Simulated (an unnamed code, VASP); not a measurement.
# VN in two plane-wave programs, part 2 of 2

One calculation is typed for both programs; each brings its own data sets and cutoff. How far apart do they land? The cell is taken from a series of VASP runs on this material, whose earlier steps may have relaxed, scaled or displaced it; both programs get it as it stands.

VASP 6.6.1 and the unnamed code.

So far: The structure; VASP: relaxation of cell and atoms, LDA, DFT+U.

### 3. The unnamed code: relaxation of cell and atoms, LDA, DFT+U

Level of this step: the unnamed code beside VASP: Kohn-Sham DFT, plane waves, LDA, DFT+U (unnamed code).

The unnamed code runs on its default PAW (the set named soft_2) files.

The same cell, functional (in two slightly different forms), mesh and smearing now go to the unnamed code, which takes its cutoff from its data sets.

The input, input.yaml:

```yaml
crystal:
  lattice:
    - [2.7175463694, 0.0, 0.0]
    - [-1.3587731848, 2.3534641919, 0.0]
    - [0.0, 0.0, 2.6241620836]
  atoms:
    - { symbol: V, position: [0.66666667, 0.33333333, 0.0] }
    - { symbol: "N", position: [0.33333333, 0.66666667, 0.5] }
hamiltonian:
  xc: lda
  pseudopotentials: { kind: paw }
  hubbard: { sites: [{ species: V, l: d, u_eff: 3.0 }] }
magnetization:
  spin_polarized: true
kpoints:
  mp_grid: { grid: [9, 9, 8] }
scf:
  occupations: { method: gaussian, width: 0.05 }
relax:
  f_tol: 0.01
  max_steps: 60
  cell: { stress_tol: 0.05 }
output:
  forces: true
  stress: true
```

Started as:

```bash
> dft run input.yaml --threads 4 --pin off --max-ram 9216MiB --backend cpu --events-out ev --progress --plain --runs-dir out
```

Numbers of over 12 decimals in the logs are rounded to 6 here.

Output:

```text
V: projections on atomic orbitals take those of the free atom [Ne] 3s2 3p6 3d3 4s2, of charge +0.00 (hamiltonian.pseudopotentials.projection_atoms); the dataset's partial waves leave at most 5.8e-7 of an orbital's norm unspanned inside its sphere
N: projections on atomic orbitals take those of the free atom [He] 2s2 2p3, of charge +0.00 (hamiltonian.pseudopotentials.projection_atoms); the dataset's partial waves leave at most 9.3e-9 of an orbital's norm unspanned inside its sphere
band count auto-derived: 15 (N_el = 18.0; filled up to band 9; 13 by the electrons, moments and atoms)
Engine: dft, aarch64-unknown-linux-gnu
Pseudopotentials: kind: paw
Pseudopotential: V, paw, valence charge 13, recommended cutoff 420 eV (normal), V.paw
Pseudopotential: N, paw, valence charge 5, recommended cutoff 420 eV (normal), N.paw
Functional definition: SPW92
  exchange = slater_x
  correlation = pw_c
Crystal: 2 atoms, lattice volume = 16.783 Å³
Basis set: ecut = 420 eV, 327 PW (Γ)
Bands: 15, of which v1, the nominal top of the filled ones, is band 9 counted from 1 (8 counted from 0)
Symmetry: 12 space group operations
Space group: P-6m2 (ITA 187), of the structure as read, at distance tolerance 2.6e-5 Å
k-points: 60 of 648 (time reversal used)
Non-local potential: V, projectors of the file, l = 0: 3, l = 1: 2, l = 2: 3, l = 3: 1
Non-local potential: N, projectors of the file, l = 0: 2, l = 1: 2, l = 2: 1
PAW form: soft (Blöchl's): semilocal exchange-correlation on the pseudo side does not see the compensation charge
PAW frozen core: V, regenerated for the run's functional, and the local potential with it (the file was generated under x = pbe(κ = 0.804, μ = 0.219515), c = pbe(β = 0.066725))
PAW frozen core: N, regenerated for the run's functional, and the local potential with it (the file was generated under x = pbe(κ = 0.804, μ = 0.219515), c = pbe(β = 0.066725))
PAW one-centre angular grid: V, 590 points (default); XC on 64 Gauss nodes
PAW one-centre angular grid: N, 110 points (default); XC on 64 Gauss nodes
Initial density: superposition of atomic densities (chi_scale 0.1, normalization cell, long waves kept (reshape's long-wave potential 0.00 eV rms))
Initial wavefunctions: pseudopotential atomic-orbital guess
Functional: x = slater, c = lda
SCF iter   1: F=—  HF=-3233.832833 eV  |F-HF|=—  |Δ(HF+E_count)|=         —  Δρ=4.50e-2 (↑4.50e-2 ↓4.50e-2)  dr2=1.29e0  dr2_m=0.00e0  M=0.000 μB ∫|m|=0.000 μB  β_m=0.30  ethr=3.10e-3  ⟨swp⟩=4.5  Hψ=4045  notcnv=0
preconditioner: auto → none  [insulator: Δε(μ)=0.177 eV  Ē_g=12.703 eV  σ=0.050 eV  W_gap=0.88  n_scr=8 (ndim 8)  ℏωp=28.7 eV  f_vac=0.000  D(μ)=0.16/eV (n_scr^D=0)  ε∞_Penn≈6.1]
SCF iter   2: F=—  HF=-3232.244883 eV  |F-HF|=—  |Δ(HF+E_count)|=    1.59e0  Δρ=1.21e-1 (↑1.21e-1 ↓7.67e-2)  dr2=7.18e-1  dr2_m=1.39e0  M=1.504 μB ∫|m|=1.504 μB  ethr=3.10e-3  ⟨swp⟩=3.0  Hψ=2059  notcnv=0  defer=101
Mixer restart at iter 2: flushing history
SCF iter   3: F=—  HF=-3233.316578 eV  |F-HF|=—  |Δ(HF+E_count)|=         —  Δρ=8.46e-2 (↑6.16e-2 ↓8.46e-2)  dr2=4.14e-1  dr2_m=7.23e-1  M=0.292 μB ∫|m|=0.465 μB  β_m=0.30  ethr=3.10e-3  ⟨swp⟩=3.0  Hψ=4158  notcnv=0  defer=69
SCF iter   4: F=—  HF=-3233.483654 eV  |F-HF|=—  |Δ(HF+E_count)|=   1.67e-1  Δρ=6.54e-2 (↑6.54e-2 ↓5.20e-2)  dr2=1.12e-1  dr2_m=5.05e-1  M=0.171 μB ∫|m|=0.327 μB  β_m=0.47  ethr=2.30e-3  ⟨swp⟩=2.3  Hψ=3108  notcnv=0  defer=166
SCF iter   5: F=—  HF=-3233.664070 eV  |F-HF|=—  |Δ(HF+E_count)|=   1.80e-1  Δρ=4.87e-2 (↑3.11e-2 ↓4.87e-2)  dr2=1.89e-1  dr2_m=2.10e-1  M=0.081 μB ∫|m|=0.232 μB  β_m=0.64  ethr=6.21e-4  ⟨swp⟩=3.1  Hψ=3401  notcnv=0  defer=196
SCF iter   6: F=—  HF=-3233.739874 eV  |F-HF|=—  |Δ(HF+E_count)|=   7.58e-2  Δρ=8.32e-3 (↑8.32e-3 ↓4.85e-3)  dr2=7.48e-3  dr2_m=5.14e-3  M=0.008 μB ∫|m|=0.058 μB  β_m=0.66  ethr=6.21e-4  ⟨swp⟩=2.3  Hψ=2987  notcnv=0  defer=197
SCF iter   7: F=—  HF=-3233.741852 eV  |F-HF|=—  |Δ(HF+E_count)|=   1.98e-3  Δρ=2.98e-3 (↑2.98e-3 ↓2.45e-3)  dr2=4.50e-4  dr2_m=1.00e-3  M=0.011 μB ∫|m|=0.051 μB  β_m=0.72  ethr=4.16e-5  ⟨swp⟩=2.1  Hψ=2969  notcnv=0  defer=202
SCF iter   8: F=—  HF=-3233.742561 eV  |F-HF|=—  |Δ(HF+E_count)|=   7.09e-4  Δρ=1.80e-3 (↑1.80e-3 ↓1.75e-3)  dr2=1.15e-5  dr2_m=4.80e-4  M=0.007 μB ∫|m|=0.032 μB  β_m=0.84  ethr=2.50e-6  ⟨swp⟩=2.0  Hψ=2804  notcnv=0  defer=202
Mixer restart at iter 8: flushing history
SCF iter   9: F=—  HF=-3233.743139 eV  |F-HF|=—  |Δ(HF+E_count)|=         —  Δρ=7.26e-5 (↑7.26e-5 ↓7.26e-5)  dr2=2.54e-6  dr2_m=0.00e0  M=0.000 μB ∫|m|=0.000 μB  β_m=0.84  ethr=6.39e-8  ⟨swp⟩=4.9  Hψ=3304  notcnv=0  defer=32
SCF iter  10: F=—  HF=-3233.743141 eV  |F-HF|=—  |Δ(HF+E_count)|=   2.05e-6  Δρ=1.30e-4 (↑1.30e-4 ↓1.30e-4)  dr2=1.17e-5  dr2_m=0.00e0  M=0.000 μB ∫|m|=0.000 μB  β_m=0.60  ethr=1.41e-8  ⟨swp⟩=2.0  Hψ=1625  notcnv=0  defer=32  recentre
SCF iter  11: F=—  HF=-3233.743139 eV  |F-HF|=—  |Δ(HF+E_count)|=   1.90e-6  Δρ=5.20e-5 (↑5.20e-5 ↓5.20e-5)  dr2=1.81e-6  dr2_m=0.00e0  M=0.000 μB ∫|m|=0.000 μB  β_m=0.49  ethr=1.41e-8  ⟨swp⟩=2.0  Hψ=1100  notcnv=0  defer=32
iter 12 did not close the SCF: its close was put off for the readings that it lacked (scf_convergence_deferred on its scf_iter line)
[...]
Initial density: read from a saved state, or passed on in memory by an earlier SCF of this step, an earlier step, the calling program or the single point that the run made first
Stability of the state it starts from, as read at its close in the collinear treatment: not read negative (Ritz values of 1 − χ₀K, real part plus size of imaginary part, from 0.79 to 2.7, by its mixing steps under the symmetry group of the SCF that read it); nothing settles its magnetic order
iter 1 solved again at ethr=8.40e-10 eV; its pass at ethr=3.10e-3 eV (dr2=1.51e-7 eV) is discarded
SCF iter   1: F=—  HF=-3233.743139 eV  |F-HF|=—  |Δ(HF+E_count)|=         —  Δρ=1.40e-7 (↑1.40e-7 ↓1.40e-7)  dr2=6.91e-12  dr2_m=0.00e0  M=0.000 μB ∫|m|=0.000 μB  β_m=0.30  ethr=8.40e-10  ⟨swp⟩=3.5  Hψ=6676  notcnv=0
preconditioner: auto → none  [insulator: Δε(μ)=0.100 eV  Ē_g=12.280 eV  σ=0.050 eV  W_gap=0.79  n_scr=8 (ndim 8)  ℏωp=28.7 eV  f_vac=0.000  D(μ)=0.16/eV (n_scr^D=0)  ε∞_Penn≈6.4]
SCF iter   2: F=-3233.743139 eV  HF=-3233.743139 eV  |F-HF|=1.82e-12  |Δ(HF+E_count)|=  1.53e-10  Δρ=9.96e-8 (↑9.96e-8 ↓9.96e-8)  dr2=2.48e-12  dr2_m=0.00e0  M=0.000 μB ∫|m|=0.000 μB  ethr=1.00e-12  ⟨swp⟩=2.3  Hψ=1701  notcnv=0
SCF 2 converged in 2 iterations: F = -3233.743139 eV  dr2 = 2.48e-12
relax step   1: F+E_penalty+E_count = -3233.74313926 eV  Δ(F+E_penalty+E_count) = +0.000e0 eV  max|allowed force component| = 8.327e-17 eV/Å  Δτ_max = 0.0000 Å  P = -7.644 GPa  Ω = 16.783 Å³  (2 SCF iters, dr2 threshold 1.00e-7 eV, accepted)
[...]
relax step   2: F+E_penalty+E_count = -3233.75174959 eV  Δ(F+E_penalty+E_count) = -8.610e-3 eV  max|allowed force component| = 6.708e-17 eV/Å  Δτ_max = 0.0000 Å  P = -2.615 GPa  Ω = 16.554 Å³  energy of the carried Pulay correction = +1.153e-3 eV  (5 SCF iters, dr2 threshold 2.00e-7 eV, accepted)
[...]
relax step   3: F+E_penalty+E_count = -3233.75328136 eV  Δ(F+E_penalty+E_count) = -1.532e-3 eV  max|allowed force component| = 1.411e-16 eV/Å  Δτ_max = 0.0000 Å  P = +0.083 GPa  Ω = 16.439 Å³  energy of the carried Pulay correction = +1.743e-3 eV  (5 SCF iters, dr2 threshold 2.00e-7 eV, accepted)
[...]
relax step   4: F+E_penalty+E_count = -3233.75326628 eV  Δ(F+E_penalty+E_count) = +1.508e-5 eV  max|allowed force component| = 1.295e-16 eV/Å  Δτ_max = 0.0000 Å  P = +0.001 GPa  Ω = 16.442 Å³  energy of the carried Pulay correction = +1.727e-3 eV  (3 SCF iters, dr2 threshold 5.68e-8 eV, accepted)
[...]
relax step   5: F+E_penalty+E_count = -3233.75181609 eV  Δ(F+E_penalty+E_count) = +1.450e-3 eV  max|allowed force component| = 1.388e-16 eV/Å  Δτ_max = 0.0000 Å  P = -0.140 GPa  Ω = 16.442 Å³  stress off target by 1.64e-1 GPa  SCF on the basis re-selected at this cell (its energy is not comparable with the rows above)  (6 SCF iters)
[...]
relax step   6: F+E_penalty+E_count = -3233.75184909 eV  Δ(F+E_penalty+E_count) = -3.300e-5 eV  max|allowed force component| = 4.626e-17 eV/Å  Δτ_max = 0.0000 Å  P = -0.002 GPa  Ω = 16.436 Å³  energy of the carried Pulay correction = +3.036e-5 eV  (3 SCF iters, dr2 threshold 6.75e-8 eV, accepted)
[...]
relax step   7: F+E_penalty+E_count = -3233.75183851 eV  Δ(F+E_penalty+E_count) = +1.058e-5 eV  max|allowed force component| = 6.708e-17 eV/Å  Δτ_max = 0.0000 Å  P = -0.003 GPa  Ω = 16.436 Å³  stress off target by 3.12e-3 GPa  SCF on the basis re-selected at this cell (its energy is not comparable with the rows above)  (5 SCF iters)
basis re-selected at this cell: Δ(F+E_penalty+E_count) = +1.058e-5 eV, ΔP = -0.001 GPa vs the last step (what re-selecting the basis moved, of the pressure what is left beyond the Pulay correction that the steps carried, after the strain that the cell walked since its last selection, with what the two solves' SCF thresholds leave and, on support functions, any second-order correction that the steps lacked; it is no m [...]
SCF converged after 5 iterations
Magnetization: 0.0000 μB (9.0000 up, 9.0000 down)
Absolute magnetization: 0.0000 μB (∫|ρ↑−ρ↓|)
Spin contamination: 0.0000 ħ² per cell (⟨S²⟩ above its minimum at these occupations)
Per-site moments (μB) at R_I (Å): [(0.0, 0.837745), (0.0, 0.837745)]
Free energy (F): -3233.751839 eV
Harris-Foulkes:  -3233.751839 eV  (|F-HF|=9.09e-12)
Internal energy: -3233.751646 eV  (E = F + TS)
E sigma→0 (E₀):  -3233.751742 eV
Entropy (-TS):   -0.000193 eV (-0.096 meV/atom)
Fermi energy:    18.508192 eV
--- Per-component energies (eV) ---
  E_band       = -87.688210
  E_kinetic    = 472.080227
  E_local      = -919.811079  (includes V_loc(G=0)·N_el)
  E_nonlocal   = 2.888628
  E_hartree    = 408.480153
  E_xc         = -191.416605
  E_vxc        = -244.317786  (∫ρ·V_xc dr)
  E_hubbard    = 3.435964  (on-site DFT+U / exact-exchange correction)
  E_vhub       = 1.210539  (the Hubbard potential's part of the band-sum identity)
  E_paw        = -1178.456822  (= ΣΔE_a)
  E_vpaw       = -216.699420  (= ΣTr[D̂ρ^β])
  E_aug_tail   = 0.000344  (compensation charges beyond the density's cutoff)
  E_ewald      = -1831.378649
  E_core_change = 0.426194  (= ΣΔE_core)
  E_smearing   = -0.000193  (= −TS)
  E_closure    = 0.000000  (closes the sum)
  Σ components = -3233.751839   (vs F -3233.751839, Δ=0.00e0)
--- Forces (eV/Å), atoms counted from 1 ---
  atom   1  V      0.00000000     0.00000000     0.00000000
  atom   2  N      0.00000000     0.00000000     0.00000000
  max |Σ_I F_I| component: 1.85e-16 eV/Å
--- Stress (GPa, compression-positive) ---
       -0.003119      -0.000000      -0.000000
       -0.000000      -0.003119       0.000000
       -0.000000       0.000000      -0.002067
  P = ⅓ Tr σ = -0.0028 GPa (-0.028 kbar)
Occupation matrices written to <dir>
--- Relaxed structure (5 steps of the walk, 5 accepted, 2 SCFs on fresh bases) ---
  F+E_penalty+E_count = -3233.75183851 eV   max|allowed force component| = 6.708e-17 eV/Å   (the final SCF, on the basis selected at the relaxed cell)
  cell:  # Å, volume = 16.4359 Å³
    - [2.699764, 5.735723395443479e-11, 0.0]
    - [-1.349882, 2.338064, 0.0]
    - [0.0, 0.0, 2.603815]
  atoms:
    - { symbol: V, position: [0.666667, 0.333333, 0.0] }
    - { symbol: N, position: [0.333333, 0.666667, 0.5] }
```

Run time: 5.2 s. Hardware: 4 threads of Arm Neoverse V1, shared host; peak memory 0.32 GiB; 18 s of CPU time.

### 4. Comparison

Known differences besides the potentials themselves: U acts on the PAW sphere in VASP and on atomic orbitals in the unnamed code, so only states and trends compare; the two LDA forms differ slightly; both relaxations stop at a tolerance, which leaves soft axes loose, and VASP keeps its plane-wave basis; the cutoff is 420 eV in the unnamed code and 520 eV in VASP; VASP's log shows a relativistic correction to its local exchange, the unnamed code's none; the unnamed code adds a Pulay correction to the stress that steers its cell, VASP none. Total energies have different zeros and are not compared.

Compared:

| quantity | unnamed code | VASP | difference |
| --- | --- | --- | --- |
| volume (Å³) | 16.44 | 16.78 | -2.07 % |
| edge a after relaxation, in the typed setting (Å) | 2.700 | 2.717 | -0.65 % |
| edge c after relaxation, in the typed setting (Å) | 2.604 | 2.624 | -0.78 % |

The walks stopped with 0.00 GPa left in the unnamed code and -0.11 GPa in VASP; each walk ends within a tolerance, so the volume difference is uncertain by about these residues over the bulk modulus, most in soft cells.

### 5. What came out

```json
{
  "difference in volume (relaxation of cell and atoms, LDA, DFT+U)": "-2.1 %"
}
```

In words: The difference in volume is -2.1 % (relaxation of cell and atoms, LDA, DFT+U). How closely two codes agree says nothing of how well the functional describes the real material.

[Lines on the potential files, build, host, timing and source positions are cut from VASP's logs without a mark.]

[Logs are printed without paths, hosts, clocks, repeated set-up lines and the standing remarks that a program may print on its own settings, such as how far it seeks lower states.]

[Hosts, paths, dates, database ids (printed as entryN), source tags and the programs' standing remarks are cut or masked in the printed files.]
